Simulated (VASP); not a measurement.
# HfZn (Pm-3m) in VASP: single point with PBEsol

Aim: the single point of HfZn with PBEsol.

Everything below comes from runs of VASP 6.6.1. Logs are shortened: lines on timing, memory, paths and dates and some standing lists are left out, and cuts for length are marked.

## 1. The cell of the first run

Symmetry: Pm-3m, No. 221, cubic system. Conventional cell: a = 3.275 Å, b = 3.275 Å, c = 3.275 Å, α = 90.00°, β = 90.00°, γ = 90.00°. Hf (site symmetry m-3m) has 8 Zn at 2.84 Å and 6 Hf at 3.28 Å within 3.7 Å. Zn (site symmetry m-3m) has 8 Hf at 2.84 Å and 6 Zn at 3.28 Å within 3.7 Å.

## 2. Single point, PBEsol

The input, INCAR:

```
ALGO = Normal ; EDIFF = 1E-6
ENCUT = 500 ; GGA = PS
GGA_COMPAT = F ; ISIF = 2
ISMEAR = 0 ; LASPH = T
LCHARG = F ; LREAL = F
LWAVE = F ; NBANDS = 18
NELM = 120 ; PREC = Accurate
SIGMA = 0.1
```

The input, KPOINTS:

```
k-points
0
Gamma
  14 14 14
```

The input, POSCAR:

```
HfZn
1.0
    3.2751050000      0.0000000000      0.0000000000
    0.0000000000      3.2751050000      0.0000000000
    0.0000000000      0.0000000000      3.2751050000
Hf Zn
1 1
Direct
    0.5000000000      0.5000000000      0.5000000000
    0.0000000000      0.0000000000      0.0000000000
```

Potentials or basis: VASP PAW PBE potentials, release 64 (Hf_pv, Zn).

Run with:

```
cat potpaw_PBE.64/Hf_pv/POTCAR potpaw_PBE.64/Zn/POTCAR > POTCAR
mpirun -np 1 vasp_std > vasp.out
```

OUTCAR:

```text
EDIFF = 1E-6
   ENCUT = 500
   GGA = PS
   ISIF = 2
   ISMEAR = 0
   LASPH = T
   LREAL = F
   NELM = 120
   PREC = Accurate

 ion  position               nearest neighbor table
   1  0.500  0.500  0.500-   2 2.84   2 2.84   2 2.84   2 2.84   2 2.84   2 2.84   2 2.84   2 2.84

   2  0.000  0.000  0.000-   1 2.84   1 2.84   1 2.84   1 2.84   1 2.84   1 2.84   1 2.84   1 2.84

  LATTYP: Found a simple cubic cell.
 ALAT       =     3.2751050000

  Lattice vectors:

 A1 = (   3.2751050000,   0.0000000000,   0.0000000000)
 A2 = (   0.0000000000,   3.2751050000,   0.0000000000)
 A3 = (   0.0000000000,   0.0000000000,   3.2751050000)

Analysis of symmetry for initial positions (statically):
=====================================================================
 Subroutine PRICEL returns:
 Original cell was already a primitive cell.

 Routine SETGRP: Setting up the symmetry group for a
 simple cubic supercell.

 Subroutine GETGRP returns: Found 48 space group operations
 (whereof 48 operations were pure point group operations)
 out of a pool of 48 trial point group operations.

The static configuration has the point symmetry O_h .

Analysis of symmetry for dynamics (positions and initial velocities):
=====================================================================
 Subroutine PRICEL returns:
 Original cell was already a primitive cell.

 Routine SETGRP: Setting up the symmetry group for a
 simple cubic supercell.

 Subroutine GETGRP returns: Found 48 space group operations
 (whereof 48 operations were pure point group operations)
 out of a pool of 48 trial point group operations.

The dynamic configuration has the point symmetry O_h .

 Subroutine INISYM returns: Found 48 space group operations
 (whereof 48 operations are pure point group operations),
 and found     1 'primitive' translations

----------------------------------------------------------------------------------------

                                     Primitive cell

  volume of cell :      35.1298

  direct lattice vectors                    reciprocal lattice vectors
     3.275105000  0.000000000  0.000000000     0.305333722  0.000000000  0.000000000
     0.000000000  3.275105000  0.000000000     0.000000000  0.305333722  0.000000000
     0.000000000  0.000000000  3.275105000     0.000000000  0.000000000  0.305333722

  length of vectors
     3.275105000  3.275105000  3.275105000     0.305333722  0.305333722  0.305333722

  position of ions in fractional coordinates (direct lattice)
     0.500000000  0.500000000  0.500000000
     0.000000000  0.000000000  0.000000000

  ion indices of the primitive-cell ions
   primitive index   ion index
                 1           1
                 2           2

----------------------------------------------------------------------------------------

 KPOINTS: k-points

Automatic generation of k-mesh.
 Grid dimensions read from file:
 generate k-points for:   14   14   14

 Generating k-lattice:

  Cartesian coordinates                     Fractional coordinates (reciprocal lattice)
     0.021809552  0.000000000  0.000000000     0.071428571  0.000000000  0.000000000
     0.000000000  0.021809552  0.000000000     0.000000000  0.071428571  0.000000000
     0.000000000  0.000000000  0.021809552     0.000000000  0.000000000  0.071428571

  Length of vectors
     0.021809552  0.021809552  0.021809552

  Shift w.r.t. Gamma in fractional coordinates (k-lattice)
     0.000000000  0.000000000  0.000000000

 Subroutine IBZKPT returns following result:
 ===========================================

 Found    120 irreducible k-points:

 Following reciprocal coordinates:
            Coordinates               Weight
  0.000000  0.000000  0.000000      1.000000
  0.071429  0.000000  0.000000      6.000000
  0.142857  0.000000  0.000000      6.000000
  0.214286  0.000000  0.000000      6.000000
  0.285714  0.000000  0.000000      6.000000
  0.357143  0.000000  0.000000      6.000000
[... 16 lines left out ...]
  0.285714  0.214286  0.000000     24.000000
  0.357143  0.214286  0.000000     24.000000
 [... further k-points ...]
   k-points           NKPTS =    120   k-points in BZ     NKDIM =    120   number of bands    NBANDS=     18
   number of dos      NEDOS =    301   number of ions     NIONS =      2
   total plane-waves  NPLWV =  13824
   dimension x,y,z NGX =    24 NGY =   24 NGZ =   24
   dimension x,y,z NGXF=    48 NGYF=   48 NGZF=   48
   ions per type =               1   1
   NGX,Y,Z   is equivalent  to a cutoff of  12.18, 12.18, 12.18 a.u.
   NGXF,Y,Z  is equivalent  to a cutoff of  24.37, 24.37, 24.37 a.u.
 SYSTEM =  unknown system
   PREC   = accura    normal or accurate (medium, high low for compatibility)
   ISTART =      0    job   : 0-new  1-cont  2-samecut
   ICHARG =      2    charge: 1-file 2-atom 10-const
   ISPIN  =      1    spin polarized calculation?
   LNONCOLLINEAR =      F non collinear calculations
   LSORBIT =      F    spin-orbit coupling
   LASPH  =      T    aspherical Exc in radial PAW
   ENCUT  =  500.0 eV  36.75 Ry    6.06 a.u.   5.97  5.97  5.97*2*pi/ulx,y,z
   NELM   =    120;   NELMIN=  2; NELMDL= -5     # of ELM steps
   EDIFF  = 0.1E-05   stopping-criterion for ELM
   LREAL  =      F    real-space projection
   EDIFFG = 0.1E-04   stopping-criterion for IOM
   NSW    =      0    number of steps for IOM
   IBRION =     -1    ionic relax: 0-MD 1-quasi-New 2-CG
   NFREE  =      0    steps in history (QN), initial steepest desc. (CG)
   ISIF   =      2    stress and relaxation
   ISYM   =      2    0-nonsym 1-usesym 2-fastsym
   POTIM  = 0.5000    time-step for ionic-motion
   TEBEG  =    0.0;   TEEND  =   0.0 temperature during run
   PSTRESS=    0.0 pullay stress
   NELECT =      22.0000    total number of electrons
   NUPDOWN=      -1.0000    fix difference up-down
   EMIN   =  10.00;   EMAX   =-10.00  energy-range for DOS
   EFERMI =   0.00;   METHOD = LEGACY
   ISMEAR =     0;   SIGMA  =   0.10  broadening in eV -4-tet -1-fermi 0-gaus
   EFERMI_NEDOS =   21; number of points for ismear=-14 and -15
   IALGO  =     38    algorithm
   IMIX   =      4    mixing-type and parameters
     AMIX     =   0.40;   BMIX     =  1.00
     AMIX_MAG =   1.60;   BMIX_MAG =  1.00
  volume/ion in A,a.u.               =      17.56       118.53
  Fermi-wavevector in a.u.,A,eV,Ry     =   1.400631  2.646809 26.691475  1.961768
  Thomas-Fermi vector in A             =   2.523573
   LORBIT       =      0    0 simple, 1 ext, 2 COOP (PROOUT), +10 PAW based schemes
   GGA     = PS    functional components
   LHFCALC =     F    Hartree Fock is set to
   AEXX    =    0.0000 exact exchange contribution
   IVDW    =     0    specifies the selected vdW correction
   LEPSILON=     F    determine dielectric tensor
   LRPA    =     F    only Hartree local field effects (RPA)
 non-spin polarized calculation
 Gauss-broadening in eV      SIGMA  =   0.10
  energy-cutoff  :      500.00
  volume of cell :       35.13
 maximum number of plane-waves:       912
 NGX is ok and might be reduce to    24
   NGX = 11   NGY = 11   NGZ = 11

 number of electron      21.9999990 magnetization

 Free energy of the ion-electron system (eV)
  ---------------------------------------------------
  ext. energy  EPLUGINS =         0.00000000
  ---------------------------------------------------
  free energy    TOTEN  =       -12.52302280 eV

  energy without entropy =      -12.52083175  energy(sigma->0) =      -12.52192727

 E-fermi :   4.2935     XC(G=0): -11.8650

 val. band max:        4.2544491897   @ k =   0.5000   0.4286   0.0000
 cond. band min:       4.3047406662   @ k =   0.5000   0.1429   0.1429
 fundamental gap:      0.0502914765
 Fermi energy:         4.2934830174

 k-point     1 :       0.0000    0.0000    0.0000
  band No.  band energies     occupation
      1     -26.2135      2.00000
      2     -26.2135      2.00000
      3     -26.2135      2.00000
      4      -4.6700      2.00000
      5      -3.2005      2.00000
      6      -3.2005      2.00000
[... 10 lines left out ...]
     17       9.8073      0.00000
     18      14.9094      0.00000

 k-point     2 :       0.0714    0.0000    0.0000
  band No.  band energies     occupation
      1     -26.2305      2.00000
      2     -26.2121      2.00000
      3     -26.2121      2.00000
      4      -4.5749      2.00000
      5      -3.1924      2.00000
      6      -3.1828      2.00000
[... 10 lines left out ...]
     17      10.3707      0.00000
     18      15.2943      0.00000

 k-point     3 :       0.1429    0.0000    0.0000
  band No.  band energies     occupation
      1     -26.2779      2.00000
      2     -26.2083      2.00000
      3     -26.2083      2.00000
      4      -4.2952      2.00000
      5      -3.1699      2.00000
      6      -3.1327      2.00000
[... 10 lines left out ...]
     17      11.3334      0.00000
     18      15.9744      0.00000

 k-point     4 :       0.2143    0.0000    0.0000
  band No.  band energies     occupation
      1     -26.3456      2.00000
      2     -26.2026      2.00000
      3     -26.2026      2.00000
      4      -3.8491      2.00000
      5      -3.1371      2.00000
      6      -3.0550      2.00000
[... 375 lines left out ...]
      4      -3.3084      2.00000
      5      -3.0660      2.00000
      6      -2.9613      2.00000
[... 10 lines left out ...]
     17      13.9256      0.00000
     18      15.6563      0.00000

 k-point    23 :       0.2857    0.2143    0.0000
  band No.  band energies     occupation
      1     -26.4044      2.00000
      2     -26.3232      2.00000
      3     -26.1850      2.00000
      4      -3.1677      2.00000
      5      -3.0491      2.00000
      6      -2.8991      2.00000
[... 10 lines left out ...]
     17      14.6168      0.00000
     18      15.1778      0.00000

 k-point    24 :       0.3571    0.2143    0.0000
  band No.  band energies     occupation
      1     -26.4685      2.00000
      2     -26.3162      2.00000
      3     -26.1792      2.00000
      4      -3.1133      2.00000
      5      -3.0458      2.00000
      6      -2.9102      2.00000
[... 10 lines left out ...]
     17      14.6171      0.00000
     18      15.2000      0.00000

 [... further k-points ...]
[... 5 lines left out ...]
  --------------------------------------------------------------------------------------
  -------------------------------------------------------------------------------------
  Total       -0.5048286     -0.5048286     -0.5048286     -0.0000000     -0.0000000     -0.0000000
  in kB      -23.0238999    -23.0238999    -23.0238999     -0.0000000     -0.0000000     -0.0000000
  external PRESSURE =     -23.0238999 kB  Pullay stress =       0.0000000 kB

 VOLUME and BASIS-vectors are now :
 -----------------------------------------------------------------------------
  energy-cutoff  :      500.00
  volume of cell :       35.13
      direct lattice vectors                 reciprocal lattice vectors
     3.275105000  0.000000000  0.000000000     0.305333722  0.000000000  0.000000000
     0.000000000  3.275105000  0.000000000     0.000000000  0.305333722  0.000000000
     0.000000000  0.000000000  3.275105000     0.000000000  0.000000000  0.305333722

 POSITION                                       TOTAL-FORCE (eV/Angst)
 -----------------------------------------------------------------------------------
      1.63755      1.63755      1.63755         0.000000      0.000000      0.000000
      0.00000      0.00000      0.00000         0.000000      0.000000      0.000000
 -----------------------------------------------------------------------------------
    total drift:                                0.000000      0.000000     -0.000000

  FREE ENERGIE OF THE ION-ELECTRON SYSTEM (eV)
  ---------------------------------------------------
  free  energy   TOTEN  =       -12.5230227976 eV

  energy  without entropy=      -12.5208317500  energy(sigma->0) =      -12.52192727
```

Wall time 55 s (1 thread of Intel Xeon 8259CL, shared host); peak memory 0.2 GiB.

What came out:

| Property | Result |
| --- | --- |
| Free energy | -12.5230 eV |
| Pressure | -2.3 GPa |
| Band gap on the k mesh | zero (bands 11 and 12 overlap by 0.73 eV) |

Caveat: the PAW data sets were made with another functional, which shifts forces and pressure a little; spin-orbit coupling is left out, which moves the levels of the heavy elements.

The gap in the log of VASP goes by the Fermi energy; the results here count the filled bands.